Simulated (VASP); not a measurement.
# Cs16Br15O (a cell with a defect) in VASP: a series of runs

Runs on Cs16Br15O (a cell with a defect). Level: PBE. Tasks: electric field gradients.

Everything below comes from runs of VASP 6.6.1. Logs are shortened: lines on timing, memory, paths and dates and some standing lists are left out, and cuts for length are marked.

### Step 1. The crystal as given

The cell holds a defect, 32 atoms: a = 12.235 Å, b = 12.235 Å, c = 12.235 Å, α = 60.00°, β = 60.00°, γ = 60.00°.

### Step 2. Electric field gradients, PBE

INCAR reads:

```
PREC     = Accurate       # precision mode
ENCUT    = 520            # plane-wave cutoff, eV
EDIFF    = 1E-8           # SCF threshold, eV
ISMEAR   = -1             # smearing method
SIGMA    = 0.01           # smearing width, eV
LREAL    = Auto         
LASPH    = T              # aspherical terms in the spheres
NELM     = 60             # most SCF steps
ALGO     = Fast           # electronic algorithm
ISIF     = 2              # what is computed and relaxed
LWAVE    = F              # write WAVECAR
LCHARG   = F              # write CHGCAR
GGA      = PE             # functional
LEFG     = T            
NELECT   = 256.0        
NBANDS   = 150            # bands
```

KPOINTS reads:

```
Automatic mesh
0
Gamma
  2 2 2
```

POSCAR reads:

```
Cs16Br15O
1.0
    0.0000000000      8.6512444400      8.6512444400
    8.6512444400      0.0000000000      8.6512444400
    8.6512444400      8.6512444400      0.0000000000
Cs O Br
16 1 15
Direct
    0.0000000000      0.0000000000      0.0000000000
    0.5000000000      0.0000000000      0.0000000000
    0.0000000000      0.5000000000      0.0000000000
    0.0000000000      0.0000000000      0.5000000000
    0.2500000000      0.2500000000      0.2500000000
    0.5000000000      0.5000000000      0.0000000000
    0.5000000000      0.0000000000      0.5000000000
    0.7500000000      0.2500000000      0.2500000000
    0.0000000000      0.5000000000      0.5000000000
    0.2500000000      0.7500000000      0.2500000000
    0.2500000000      0.2500000000      0.7500000000
    0.5000000000      0.5000000000      0.5000000000
    0.7500000000      0.7500000000      0.2500000000
    0.7500000000      0.2500000000      0.7500000000
    0.2500000000      0.7500000000      0.7500000000
    0.7500000000      0.7500000000      0.7500000000
    0.1250000000      0.1250000000      0.1250000000
    0.6250000000      0.1250000000      0.1250000000
    0.1250000000      0.6250000000      0.1250000000
    0.1250000000      0.1250000000      0.6250000000
    0.3750000000      0.3750000000      0.3750000000
    0.6250000000      0.6250000000      0.1250000000
    0.6250000000      0.1250000000      0.6250000000
    0.8750000000      0.3750000000      0.3750000000
    0.1250000000      0.6250000000      0.6250000000
    0.3750000000      0.8750000000      0.3750000000
    0.3750000000      0.3750000000      0.8750000000
    0.6250000000      0.6250000000      0.6250000000
    0.8750000000      0.8750000000      0.3750000000
    0.8750000000      0.3750000000      0.8750000000
    0.3750000000      0.8750000000      0.8750000000
    0.8750000000      0.8750000000      0.8750000000
```

Potentials or basis: VASP PAW PBE potentials, release 64 (Cs_sv, O, Br).

Started as:

```bash
$ cat potpaw_PBE.64/Cs_sv/POTCAR potpaw_PBE.64/O/POTCAR potpaw_PBE.64/Br/POTCAR > POTCAR
$ mpirun -np 1 vasp_std > vasp.out
```

OUTCAR:

```text
PREC = Accurate
   ENCUT = 520
   EDIFF = 1E-8
   ISMEAR = -1
   LREAL = Auto
   LASPH = T
   NELM = 60
   ISIF = 2
   GGA = PE
   NELECT = 256.0

 ion  position               nearest neighbor table
   1  0.000  0.000  0.000-
   2  0.500  0.000  0.000-
   3  0.000  0.500  0.000-
   4  0.000  0.000  0.500-
   5  0.250  0.250  0.250-
   6  0.500  0.500  0.000-
[... 24 lines left out ...]
  31  0.375  0.875  0.875-
  32  0.875  0.875  0.875-

  LATTYP: Found a face centered cubic cell.
 ALAT       =    17.3024888800

  Lattice vectors:

 A1 = (   0.0000000000,   8.6512444400,   8.6512444400)
 A2 = (   8.6512444400,   0.0000000000,   8.6512444400)
 A3 = (   8.6512444400,   8.6512444400,   0.0000000000)

Analysis of symmetry for initial positions (statically):
=====================================================================
 Subroutine PRICEL returns:
 Original cell was already a primitive cell.

 Routine SETGRP: Setting up the symmetry group for a
 face centered cubic supercell.

 Subroutine GETGRP returns: Found 48 space group operations
 (whereof  6 operations were pure point group operations)
 out of a pool of 48 trial point group operations.

The static configuration has the point symmetry C_3v.
 The point group associated with its full space group is O_h .

Analysis of symmetry for dynamics (positions and initial velocities):
=====================================================================
 Subroutine PRICEL returns:
 Original cell was already a primitive cell.

 Routine SETGRP: Setting up the symmetry group for a
 face centered cubic supercell.

 Subroutine GETGRP returns: Found 48 space group operations
 (whereof  6 operations were pure point group operations)
 out of a pool of 48 trial point group operations.

The dynamic configuration has the point symmetry C_3v.
 The point group associated with its full space group is O_h .

 Subroutine INISYM returns: Found 48 space group operations
 (whereof  6 operations are pure point group operations),
 and found     1 'primitive' translations

----------------------------------------------------------------------------------------

                                     Primitive cell

  volume of cell :    1294.9880

  direct lattice vectors                    reciprocal lattice vectors
     0.000000000  8.651244440  8.651244440    -0.057795153  0.057795153  0.057795153
     8.651244440  0.000000000  8.651244440     0.057795153 -0.057795153  0.057795153
     8.651244440  8.651244440  0.000000000     0.057795153  0.057795153 -0.057795153

  length of vectors
    12.234707218 12.234707218 12.234707218     0.100104142  0.100104142  0.100104142

  position of ions in fractional coordinates (direct lattice)
     0.000000000  0.000000000  0.000000000
     0.500000000  0.000000000  0.000000000
     0.000000000  0.500000000  0.000000000
     0.000000000  0.000000000  0.500000000
     0.250000000  0.250000000  0.250000000
     0.500000000  0.500000000  0.000000000
[... 24 lines left out ...]
     0.375000000  0.875000000  0.875000000
     0.875000000  0.875000000  0.875000000

  ion indices of the primitive-cell ions
   primitive index   ion index
                 1           1
                 2           2
                 3           3
                 4           4
                 5           5
                 6           6
[... 24 lines left out ...]
                31          31
                32          32

----------------------------------------------------------------------------------------

 KPOINTS: Automatic mesh

Automatic generation of k-mesh.
 Grid dimensions read from file:
 generate k-points for:    2    2    2

[... 41 lines left out ...]
   EDIFF  = 0.1E-07   stopping-criterion for ELM
   LREAL  =      T    real-space projection
   EDIFFG = 0.1E-06   stopping-criterion for IOM
   NSW    =      0    number of steps for IOM
   IBRION =     -1    ionic relax: 0-MD 1-quasi-New 2-CG
   NFREE  =      0    steps in history (QN), initial steepest desc. (CG)
   ISIF   =      2    stress and relaxation
   ISYM   =      2    0-nonsym 1-usesym 2-fastsym
   POTIM  = 0.5000    time-step for ionic-motion
   TEBEG  =    0.0;   TEEND  =   0.0 temperature during run
   PSTRESS=    0.0 pullay stress
   NELECT =     256.0000    total number of electrons
   NUPDOWN=      -1.0000    fix difference up-down
   EMIN   =  10.00;   EMAX   =-10.00  energy-range for DOS
   EFERMI =   0.00;   METHOD = LEGACY
   ISMEAR =    -1;   SIGMA  =   0.01  broadening in eV -4-tet -1-fermi 0-gaus
   EFERMI_NEDOS =   21; number of points for ismear=-14 and -15
   IALGO  =     68    algorithm
   IMIX   =      4    mixing-type and parameters
     AMIX     =   0.40;   BMIX     =  1.00
     AMIX_MAG =   1.60;   BMIX_MAG =  1.00
  volume/ion in A,a.u.               =      40.47       273.09
  Fermi-wavevector in a.u.,A,eV,Ry     =   0.953673  1.802181 12.374397  0.909493
  Thomas-Fermi vector in A             =   2.082350
   LORBIT       =      0    0 simple, 1 ext, 2 COOP (PROOUT), +10 PAW based schemes
   GGA     = PE    functional components
   LHFCALC =     F    Hartree Fock is set to
   AEXX    =    0.0000 exact exchange contribution
   IVDW    =     0    specifies the selected vdW correction
   LEPSILON=     F    determine dielectric tensor
   LRPA    =     F    only Hartree local field effects (RPA)
 non-spin polarized calculation
 RMM-DIIS sequential band-by-band and
  energy-cutoff  :      520.00
  volume of cell :     1294.99
 maximum number of plane-waves:     34958
 NGX is ok and might be reduce to    96
   NGX = 45   NGY = 45   NGZ = 45

 number of electron     256.0000025 magnetization

 Free energy of the ion-electron system (eV)
  ---------------------------------------------------
  ext. energy  EPLUGINS =         0.00000000
  ---------------------------------------------------
  free energy    TOTEN  =       -94.09758273 eV

  energy without entropy =      -94.09758273  energy(sigma->0) =      -94.09758273

 E-fermi :   3.5169     XC(G=0):  -7.9244

 val. band max:        3.2290845786   @ k =   0.0000   0.0000   0.0000
 cond. band min:       3.7821262531   @ k =   0.0000   0.0000   0.0000
 fundamental gap:      0.5530416745
 Fermi energy:         3.5168995871

 k-point     1 :       0.0000    0.0000    0.0000
  band No.  band energies     occupation
      1     -20.5786      2.00000
      2     -20.5521      2.00000
      3     -20.5521      2.00000
      4     -20.5521      2.00000
      5     -20.5317      2.00000
      6     -20.5317      2.00000
[... 418 lines left out ...]
    139       5.2028      0.00000
    140       5.2030      0.00000
 [bands above 140 left out]

------------------------ aborting loop because EDIFF is reached ----------------------------------------

  FORCE on cell =-STRESS in cart. coord.  units (eV):
  Direction    XX          YY          ZZ          XY          YZ          ZX
  --------------------------------------------------------------------------------------
  -------------------------------------------------------------------------------------
  Total        6.9970490      6.9970490      6.9970490      0.0000000      0.0000000     -0.0000000
  in kB        8.6568472      8.6568472      8.6568472      0.0000000      0.0000000     -0.0000000
  external PRESSURE =       8.6568472 kB  Pullay stress =       0.0000000 kB

 VOLUME and BASIS-vectors are now :
 -----------------------------------------------------------------------------
  energy-cutoff  :      520.00
  volume of cell :     1294.99
      direct lattice vectors                 reciprocal lattice vectors
     0.000000000  8.651244440  8.651244440    -0.057795153  0.057795153  0.057795153
     8.651244440  0.000000000  8.651244440     0.057795153 -0.057795153  0.057795153
     8.651244440  8.651244440  0.000000000     0.057795153  0.057795153 -0.057795153

 POSITION                                       TOTAL-FORCE (eV/Angst)
 -----------------------------------------------------------------------------------
      0.00000      0.00000      0.00000         0.322788      0.322788      0.322788
      0.00000      4.32562      4.32562         0.322788     -0.322788     -0.322788
      4.32562      0.00000      4.32562        -0.322788      0.322788     -0.322788
      4.32562      4.32562      0.00000        -0.322788     -0.322788      0.322788
      4.32562      4.32562      4.32562        -0.322788     -0.322788     -0.322788
      4.32562      4.32562      8.65124         0.008527      0.008527     -0.008527
[... 24 lines left out ...]
     15.13968     10.81406     10.81406        -0.209521     -0.000000      0.000000
     15.13968     15.13968     15.13968         0.000000     -0.000000      0.000000
 -----------------------------------------------------------------------------------
    total drift:                               -0.000000      0.000000      0.000000

  FREE ENERGIE OF THE ION-ELECTRON SYSTEM (eV)
  ---------------------------------------------------
  free  energy   TOTEN  =       -94.0975827339 eV

  energy  without entropy=      -94.0975827339  energy(sigma->0) =      -94.09758273

 Electric field gradients (V/A^2)
---------------------------------------------------------------------
 ion       V_xx      V_yy      V_zz      V_xy      V_xz      V_yz
---------------------------------------------------------------------
   1       0.000     0.000    -0.000   -14.287   -14.287   -14.287
   2      -0.000     0.000     0.000    14.288    14.288   -14.287
   3       0.000    -0.000     0.000    14.288   -14.287    14.288
   4       0.000     0.000    -0.000   -14.287    14.288    14.288
   5       0.000     0.000    -0.000   -14.287   -14.287   -14.287
   6       0.000     0.000    -0.000     0.973    -0.973    -0.973
[... 24 lines left out ...]
  31     -16.778     8.389     8.389     0.000     0.000     0.000
  32      -0.000     0.000     0.000     0.000     0.000     0.000
---------------------------------------------------------------------

 Electric field gradients after diagonalization (V/A^2)
 (convention: |V_zz| > |V_xx| > |V_yy|)
----------------------------------------------------------------------
 ion       V_xx      V_yy      V_zz     asymmetry (V_yy - V_xx)/ V_zz
----------------------------------------------------------------------
   1      14.287    14.287   -28.574       0.000
   2      14.288    14.287   -28.575       0.000
   3      14.288    14.287   -28.575       0.000
   4      14.288    14.287   -28.575       0.000
   5      14.287    14.287   -28.574       0.000
   6      -0.973    -0.972     1.946       0.001
[... 24 lines left out ...]
  31       8.389     8.389   -16.778       0.000
  32      -0.000    -0.000     0.001       0.000
----------------------------------------------------------------------

           NMR quadrupolar parameters

 Cq : quadrupolar parameter    Cq=e*Q*V_zz/h
 eta: asymmetry parameters     (V_yy - V_xx)/ V_zz
 Q  : nuclear electric quadrupole moment in mb (millibarn)
----------------------------------------------------------------------
 ion       Cq(MHz)       eta       Q (mb)
----------------------------------------------------------------------
   1      -0.069       0.000       1.000
   2      -0.069       0.000       1.000
   3      -0.069       0.000       1.000
   4      -0.069       0.000       1.000
   5      -0.069       0.000       1.000
   6       0.005       0.001       1.000
[... 24 lines left out ...]
  31      -0.041       0.000       1.000
  32       0.000       0.000       1.000
----------------------------------------------------------------------
```

Run time: 21 min. Hardware: 1 thread of Intel Xeon 6975P-C (Granite Rapids), shared host; peak memory 1.8 GiB.

What came out:

```yaml
Free_energy: -94.0976 eV
Largest_force: 0.559 eV/Å
Band_gap_on_the_k_mesh: 0.55 eV, direct
```

Forces on the atoms (eV/Å):
```
Cs   0.323  0.323  0.323
Cs   0.323 -0.323 -0.323
Cs  -0.323  0.323 -0.323
Cs  -0.323 -0.323  0.323
Cs  -0.323 -0.323 -0.323
Cs   0.009  0.009 -0.009
Cs   0.009 -0.009  0.009
Cs  -0.323  0.323  0.323
Cs  -0.009  0.009  0.009
Cs   0.323 -0.323  0.323
Cs   0.323  0.323 -0.323
Cs  -0.009 -0.009 -0.009
Cs  -0.009 -0.009  0.009
Cs  -0.009  0.009 -0.009
Cs   0.009 -0.009 -0.009
Cs   0.009  0.009  0.009
O    0.000  0.000  0.000
Br   0.000  0.000  0.000
Br   0.000  0.000  0.000
Br   0.000  0.000  0.000
Br   0.000  0.000  0.000
Br   0.000  0.000  0.000
Br   0.000  0.000  0.000
Br   0.210  0.000  0.000
Br   0.000  0.000  0.000
Br   0.000  0.210  0.000
Br   0.000  0.000  0.210
Br   0.000  0.000  0.000
Br   0.000  0.000 -0.210
Br   0.000 -0.210  0.000
Br  -0.210  0.000  0.000
Br   0.000  0.000  0.000
```

Levels at points of the mesh, in eV from the valence-band top:
| k point | band 126 | band 127 | band 128 | band 129 | band 130 | band 131 |
| --- | --- | --- | --- | --- | --- | --- |
| (0.00, 0.00, 0.00) | 0.00 | 0.00 | 0.00 | 0.55 | 1.10 | 1.10 |
| (0.50, 0.00, 0.00) | -0.03 | -0.01 | -0.01 | 1.44 | 1.53 | 1.65 |
| (0.50, 0.50, 0.00) | -0.03 | -0.01 | -0.01 | 1.45 | 1.51 | 1.76 |

Electric field gradients, principal values (V/Å²):
```
 atom     Vxx     Vyy      Vzz
 1 Cs  14.287  14.287  -28.574
 2 Cs  14.287  14.288  -28.575
 3 Cs  14.287  14.288  -28.575
 4 Cs  14.287  14.288  -28.575
 5 Cs  14.287  14.287  -28.574
 6 Cs  -0.972  -0.973    1.946
 7 Cs  -0.972  -0.973    1.946
 8 Cs  14.287  14.288  -28.575
 9 Cs  -0.972  -0.973    1.946
10 Cs  14.287  14.288  -28.575
11 Cs  14.287  14.288  -28.575
12 Cs  -0.973  -0.973    1.947
13 Cs  -0.972  -0.973    1.946
14 Cs  -0.972  -0.973    1.946
15 Cs  -0.972  -0.973    1.946
16 Cs  -0.973  -0.973    1.947
 17 O   0.002   0.002   -0.004
18 Br   1.155   7.434   -8.589
19 Br   1.155   7.434   -8.589
20 Br   1.155   7.434   -8.589
21 Br   0.000   0.000    0.001
22 Br   1.155   7.435   -8.590
23 Br   1.155   7.435   -8.590
24 Br   8.389   8.389  -16.778
25 Br   1.155   7.435   -8.590
26 Br   8.389   8.389  -16.778
27 Br   8.389   8.389  -16.778
28 Br   0.000   0.000    0.001
29 Br   8.389   8.389  -16.778
30 Br   8.389   8.389  -16.778
31 Br   8.389   8.389  -16.778
32 Br   0.000   0.000    0.001
```

Caveat: the cell carries a net charge on a neutralising background, which shifts energy and pressure; the cell is charged against a uniform background, so pressure and absolute levels hang on convention; spin-orbit coupling is left out, which moves the levels of the heavy elements.

(Continued in part 2 of 2.)
